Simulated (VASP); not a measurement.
**Which magnetic order does Ba3Mn2O8 take?**

Aim: compare collinear orders of Ba3Mn2O8. The start is a cell from a database of measured crystal structures.

Main program and level: VASP 6.6.1; PBE, DFT+U (Mn d 4 eV), spin-polarised, from parallel moments; plane waves and PAW (Ba_sv, Mn_pv, O), in the first sound run; inputs show where later runs differ.

Most raw output is cut from this account.

## Step 1: Starting point

Symmetry: R-3m, No. 166, trigonal system. Conventional cell: a = 5.711 Å, b = 5.711 Å, c = 21.444 Å, α = 90.00°, β = 90.00°, γ = 120.00°. Nearest to Ba lie 12 O at 2.76 to 3.30 Å. Nearest to Ba lie 10 O at 2.62 to 2.91 Å. Mn has 4 O at 1.67 to 1.71 Å nearest. Nearest to O lie 1 Mn at 1.71 Å and 4 Ba at 2.76 to 2.91 Å. Nearest to O lie 1 Mn at 1.67 Å and 4 Ba at 2.62 to 3.30 Å. Farther neighbours and most contacts between anions are not listed.

Structure file:

```cif
data_structure
_symmetry_space_group_name_H-M 'R-3m:H'
_symmetry_Int_Tables_number 166
_cell_length_a 5.7107
_cell_length_b 5.7107
_cell_length_c 21.4438
_cell_angle_alpha 90.000
_cell_angle_beta 90.000
_cell_angle_gamma 120.000
_cell_volume 605.64
loop_
_atom_site_label
_atom_site_type_symbol
_atom_site_symmetry_multiplicity
_atom_site_Wyckoff_symbol
_atom_site_fract_x
_atom_site_fract_y
_atom_site_fract_z
_atom_site_occupancy
Ba1 Ba 3 a 0.00000 0.00000 0.00000 1
Ba2 Ba 6 c 0.33333 0.66667 0.87359 1
Mn1 Mn 6 c 0.66667 0.33333 0.74041 1
O1 O 18 h 0.82842 0.65683 0.89871 1
O2 O 6 c 0.33333 0.66667 0.99581 1
```

## Step 2: Magnetic order, start order ferro

Each run starts from other signs of the moments at the same geometry and cutoff; gentle mixing helps it keep them. Any wave vector in a name is a fraction of the reciprocal vectors of the first cell as typed.

Input file INCAR:

```
SYSTEM = Ba3Mn2O8
PREC = Normal
ENCUT = 480
EDIFF = 1E-06
NELM = 150
ISMEAR = -1
SIGMA = 0.05
LREAL = .FALSE.
ALGO = Normal
GGA = PE
NBANDS = 63
ISPIN = 2
MAGMOM = 0 0 0 4.5 4.5 0 0 0 0 0 0 0 0
LDAU = .TRUE.
LDAUTYPE = 2
LDAUL = -1 2 -1
LDAUU = 0 4 0
LDAUJ = 0 0 0
LDAUPRINT = 1
LASPH = .TRUE.
LMAXMIX = 4
LORBIT = 11
LWAVE = .FALSE.
LCHARG = .TRUE.
KPAR = 4
AMIX = 0.2
BMIX = 1E-04
AMIX_MAG = 0.8
BMIX_MAG = 1E-04
```

Input file POSCAR:

```
Ba3Mn2O8
1.0
    2.8553640000      1.6485451740      7.1479433333
   -2.8553640000      1.6485451740      7.1479433333
    0.0000000000     -3.2970903481      7.1479433333
Ba Mn O
3 2 8
Direct
    0.0000000000      0.0000000000      0.0000000000
    0.2069200000      0.2069200000      0.2069200000
    0.7930800000      0.7930800000      0.7930800000
    0.4070800000      0.4070800000      0.4070800000
    0.5929200000      0.5929200000      0.5929200000
    0.7271300000      0.7271300000      0.2418800000
    0.2418800000      0.7271300000      0.7271300000
    0.7271300000      0.2418800000      0.7271300000
    0.7581200000      0.2728700000      0.2728700000
    0.2728700000      0.2728700000      0.7581200000
    0.2728700000      0.7581200000      0.2728700000
    0.3291400000      0.3291400000      0.3291400000
    0.6708600000      0.6708600000      0.6708600000
```

Input file KPOINTS:

```
Automatic mesh
0
Gamma
6 6 6
0 0 0
```

PAW data sets: Ba_sv, Mn_pv and O (PBE family, release 64).

Launch:

```
$ mpirun -np 4 vasp_std
```

Elapsed: 3.4 min, on 4 MPI ranks of AMD EPYC 7R43, shared host; peak memory 2.5 GiB; 14 min of CPU time.

The magnetic state follows from one typed start and may not be the lowest. The gap is read on the k-mesh alone, so it is an upper bound where the band edges lie off the mesh. Harder data sets than Ba_sv exist (the GW ones), and pressures, volumes and forces can shift noticeably with them.

Numbers from this step:

```
electronic cycles                                 : 18
electrons                                         : 104
free energy (TOTEN)                               : -85.8249 eV
Fermi energy                                      : 3.200 eV
moment of the cell, from the last line of the log : 4 μB
metallic                                          : no
gap on the k-mesh                                 : 1.759 eV
least direct gap on the k-mesh                    : 1.841 eV
```

Spin moment in the PAW sphere by atom:

```tsv
atom	spin moment in the PAW sphere (μB)
Ba1	0.01
Ba2	0.01
Ba3	0.01
Mn4	1.87
Mn5	1.87
O6	0.01
O7	0.01
O8	0.01
O9	0.01
O10	0.01
O11	0.01
O12	0.00
O13	0.00
```

Force by atom:

```tsv
atom	x (eV/Å)	y (eV/Å)	z (eV/Å)	size
Ba1	0.000	0.000	0.000	0.000
Ba2	0.000	0.000	-0.008	0.008
Ba3	0.000	0.000	0.008	0.008
Mn4	0.000	0.000	0.321	0.321
Mn5	0.000	0.000	-0.321	0.321
O6	0.000	0.245	-0.094	0.262
O7	-0.212	-0.122	-0.094	0.262
O8	0.212	-0.122	-0.094	0.262
O9	0.212	0.122	0.094	0.262
O10	0.000	-0.245	0.094	0.262
O11	-0.212	0.122	0.094	0.262
O12	0.000	0.000	-0.582	0.582
O13	0.000	0.000	0.582	0.582
```

Spin density in the ac plane of the conventional cell at fractional y = 0.010, with atoms of Ba and Mn and O within 0.2 Å of it.

Ten even steps from '0' (-0.1 e/Å³) to '9' (2.1 e/Å³), each cell a mean:
```
0000000000000000
0000000000000000
0000000000000000
0000000000000000
0000000000000000
0000000000000000
0000000000000000
0000000000000000
0000000000000000
9500000000000017
2100000000000002
0000000000000000
0000000000000000
4200000000000013
7400000000000016
0000000000000000
0000000000000000
0000000000000000
0000000000000000
0000000000000000
0000000000000000
0000000000000000
0000000000000000
0000000000000000
```
Columns run along a (5.7 Å), rows up along c (21.4 Å), edges of the conventional cell, whose origin can differ from the input's. Atoms in or near the plane, at fractional coordinates: Ba at (0.00, 0.00), Ba at (0.00, 0.21), Ba at (0.00, 0.79), Mn at (0.00, 0.41), Mn at (0.00, 0.59), O at (0.50, 0.23), O at (0.50, 0.77), O at (0.00, 0.33), O at (0.00, 0.67).

Valence density in the ac plane of the conventional cell at fractional y = 0.010, with atoms of Ba and Mn and O within 0.2 Å of it. It is the smooth field of the valence electrons, not physical close to the nuclei.

Ten steps, logarithmic in the rise over the least value, from '_' (0 e/Å³) to '@' (12 e/Å³), each cell a mean:
```
==++==::________________..--==++
::....::::....______..::::....::
____..------::..__..::----::..__
--::::......__________......::--
==++==--....::====--..__..--++++
==++==::..::++##%%##==....--==++
--::..______::--==--..______..::
%%**--..__________________::++##
##++--..__________________::==**
@@%%==::::..________....::--**@@
##++------::..____..::------==**
________..______________..______
____........________....::....__
%%**======--..____..::--====++##
@@%%==::::..__________..::::**%%
##**--..__________________::==##
##**--..__________________..==**
--::..____..--++++==::______::--
==++==::..::++##%%##==....--++++
==++==::..__..::--::..__..--==++
::::........__________........::
____..::--::....__..::::::::..__
--::........__________......::::
==++==::________________..--++++
```
Columns run along a (5.7 Å), rows up along c (21.4 Å), edges of the conventional cell, whose origin can differ from the input's. Atoms in or near the plane, at fractional coordinates: Ba at (0.00, 0.00), Ba at (0.00, 0.21), Ba at (0.00, 0.79), Mn at (0.00, 0.41), Mn at (0.00, 0.59), O at (0.50, 0.23), O at (0.50, 0.77), O at (0.00, 0.33), O at (0.00, 0.67).

The largest moment at the end is 1.87 μB, and the moments of the cell sum to 4.00 μB.

## Step 3: Magnetic order, start order antiferro

This step: PBE, DFT+U (Mn d 4 eV), spin-polarised, from moments of both signs; plane waves and PAW (Ba_sv, Mn_pv, O) (VASP 6.6.1).

INCAR, as its differences from that of step 2:

```diff
@@ -12,3 +12,3 @@
 ISPIN = 2
-MAGMOM = 0 0 0 4.5 4.5 0 0 0 0 0 0 0 0
+MAGMOM = 0 0 0 4.5 -4.5 0 0 0 0 0 0 0 0
 LDAU = .TRUE.
```

POSCAR is that of step 2.

KPOINTS is that of step 2.

Launch:

```
$ mpirun -np 4 vasp_std
```

It took 3.3 min on 4 MPI ranks; peak memory 2.6 GiB; 13 min of CPU time.

This step gave:

* free energy (TOTEN): -85.8286 eV
* Fermi energy: 3.176 eV
* gap on the k-mesh: 1.925 eV
* least direct gap on the k-mesh: 1.970 eV

Spin moment in the PAW sphere by atom:

```tsv
atom	spin moment in the PAW sphere (μB)
Ba1	0.00
Ba2	-0.01
Ba3	0.01
Mn4	1.87
Mn5	-1.87
O6	-0.01
O7	-0.01
O8	-0.01
O9	0.01
O10	0.01
O11	0.01
O12	0.00
O13	0.00
```

Force by atom:

```tsv
atom	x (eV/Å)	y (eV/Å)	z (eV/Å)	size
Ba1	0.000	0.000	0.000	0.000
Ba2	0.000	0.000	-0.007	0.007
Ba3	0.000	0.000	0.007	0.007
Mn4	0.000	0.000	0.321	0.321
Mn5	0.000	0.000	-0.321	0.321
O6	0.000	0.238	-0.096	0.257
O7	-0.206	-0.119	-0.096	0.257
O8	0.206	-0.119	-0.096	0.257
O9	0.206	0.119	0.096	0.257
O10	0.000	-0.238	0.096	0.257
O11	-0.206	0.119	0.096	0.257
O12	0.000	0.000	-0.582	0.582
O13	0.000	0.000	0.582	0.582
```

Spin density in the ac plane of the conventional cell at fractional y = 0.010, with atoms of Ba and Mn and O within 0.2 Å of it.

Ten even steps from '_' (-2.1 e/Å³) to '@' (1.7 e/Å³), each cell a mean:
```
++++++++++++++++++++++++++++++++
++++++++++++++++++++++++++++++++
++++++++++++++++++++++++++++++++
++++++++++++++++++++++++++++++++
++++++++++++++++++++++++++++++++
++++++++++++++++++++++++++++++++
++++++++++++++++++++++++++++++++
++++++++++++++++++++++++++++++++
++++++++++++++++++++++++++++++++
__::++++++++++++++++++++++++==..
====++++++++++++++++++++++++++==
++++++++++++++++++++++++++++++++
++++++++++++++++++++++++++++++++
##**++++++++++++++++++++++++**##
@@%%++++++++++++++++++++++++**@@
++++++++++++++++++++++++++++++++
++++++++++++++++++++++++++++++++
++++++++++++++++++++++++++++++++
++++++++++++++++++++++++++++++++
++++++++++++++++++++++++++++++++
++++++++++++++++++++++++++++++++
++++++++++++++++++++++++++++++++
++++++++++++++++++++++++++++++++
++++++++++++++++++++++++++++++++
```
Columns run along a (5.7 Å), rows up along c (21.4 Å), edges of the conventional cell, whose origin can differ from the input's. Atoms in or near the plane, at fractional coordinates: Ba at (0.00, 0.00), Ba at (0.00, 0.21), Ba at (0.00, 0.79), Mn at (0.00, 0.41), Mn at (0.00, 0.59), O at (0.50, 0.23), O at (0.50, 0.77), O at (0.00, 0.33), O at (0.00, 0.67).

Valence density in the ac plane of the conventional cell at fractional y = 0.010, with atoms of Ba and Mn and O within 0.2 Å of it. It is the smooth field of the valence electrons, not physical close to the nuclei.

Values in e/Å³, 24 rows by 16 columns, each cell a mean:
```
 1  1  1  0  0  0  0  0  0  0  0  0  0  0  1  1
 0  0  0  0  0  0  0  0  0  0  0  0  0  0  0  0
 0  0  0  0  1  0  0  0  0  0  0  1  1  0  0  0
 0  0  0  0  0  0  0  0  0  0  0  0  0  0  0  0
 1  1  1  0  0  0  0  1  1  1  0  0  0  1  1  1
 1  1  1  0  0  0  1  5  6  3  1  0  0  0  1  1
 0  0  0  0  0  0  0  1  1  0  0  0  0  0  0  0
 5  3  1  0  0  0  0  0  0  0  0  0  0  0  1  4
 3  2  0  0  0  0  0  0  0  0  0  0  0  0  1  2
12  6  1  0  0  0  0  0  0  0  0  0  0  0  2  9
 3  2  1  1  0  0  0  0  0  0  0  0  1  0  1  2
 0  0  0  0  0  0  0  0  0  0  0  0  0  0  0  0
 0  0  0  0  0  0  0  0  0  0  0  0  0  0  0  0
 5  3  1  1  1  0  0  0  0  0  0  1  1  1  1  4
10  5  1  0  0  0  0  0  0  0  0  0  0  0  2  7
 4  2  1  0  0  0  0  0  0  0  0  0  0  0  1  3
 4  2  1  0  0  0  0  0  0  0  0  0  0  0  1  3
 0  0  0  0  0  0  0  1  2  1  0  0  0  0  0  0
 1  1  1  0  0  0  1  4  6  3  1  0  0  1  1  1
 1  1  1  0  0  0  0  0  0  0  0  0  0  1  1  1
 0  0  0  0  0  0  0  0  0  0  0  0  0  0  0  0
 0  0  0  0  0  0  0  0  0  0  0  0  0  0  0  0
 0  0  0  0  0  0  0  0  0  0  0  0  0  0  0  0
 1  1  1  0  0  0  0  0  0  0  0  0  0  1  1  1
```
Columns run along a (5.7 Å), rows up along c (21.4 Å), edges of the conventional cell, whose origin can differ from the input's. Atoms in or near the plane, at fractional coordinates: Ba at (0.00, 0.00), Ba at (0.00, 0.21), Ba at (0.00, 0.79), Mn at (0.00, 0.41), Mn at (0.00, 0.59), O at (0.50, 0.23), O at (0.50, 0.77), O at (0.00, 0.33), O at (0.00, 0.67).

The largest moment at the end is 1.87 μB, and the moments of the cell sum to 0.00 μB.

## Step 4: Summary

This step: collinear magnetic orders, PBE, DFT+U (Mn d 4 eV); plane waves and PAW (VASP 6.6.1).

No new run; the numbers come from the runs before.

Numbers from this step:

```
mean moment in the lowest run : 1.871 μB
```

Orders, by row:

```tsv
order	signs	energy above the lowest (meV/magnetic atom)	total moment (μB)	mean moment on carriers (μB)	gap on the mesh (eV)	signs at the end, of the atoms given a moment
ferro	++	1.81	4	1.874	1.759	++
antiferro	+-	0	0	1.871	1.925	+-
```

## Step 5: Summary of results

* lowest order: antiferro
* mean moment in the lowest run: 1.87 μB

The lowest run started as antiferro and holds 1.87 μB on average over the atoms that were given a moment; the next state, from ferro, lies 1.8 meV a magnetic atom higher. It ends with the signs +- and a net moment of 0.00 μB a cell: opposed moments that cancel. The cell was not relaxed for each state; their pressures run from 4.1 to 4.2 GPa, which can move the order. Only these collinear orders were tried, and their comparison leaves spin-orbit coupling out.

[Lines on the potential files, build, host, timing and source positions are cut from VASP's logs without a mark.]

[Logs are printed without paths, hosts, clocks, repeated set-up lines and the standing remarks that a program may print on its own settings, such as how far it seeks lower states.]

[Hosts, paths, dates, database ids (printed as entryN), source tags and the programs' standing remarks are cut or masked in the printed files.]

[Runs that stopped without an error message from VASP are left out.]

[In band tables of VASP the shares of atoms and orbitals are scaled to a sum of 1 inside the atoms' spheres.]
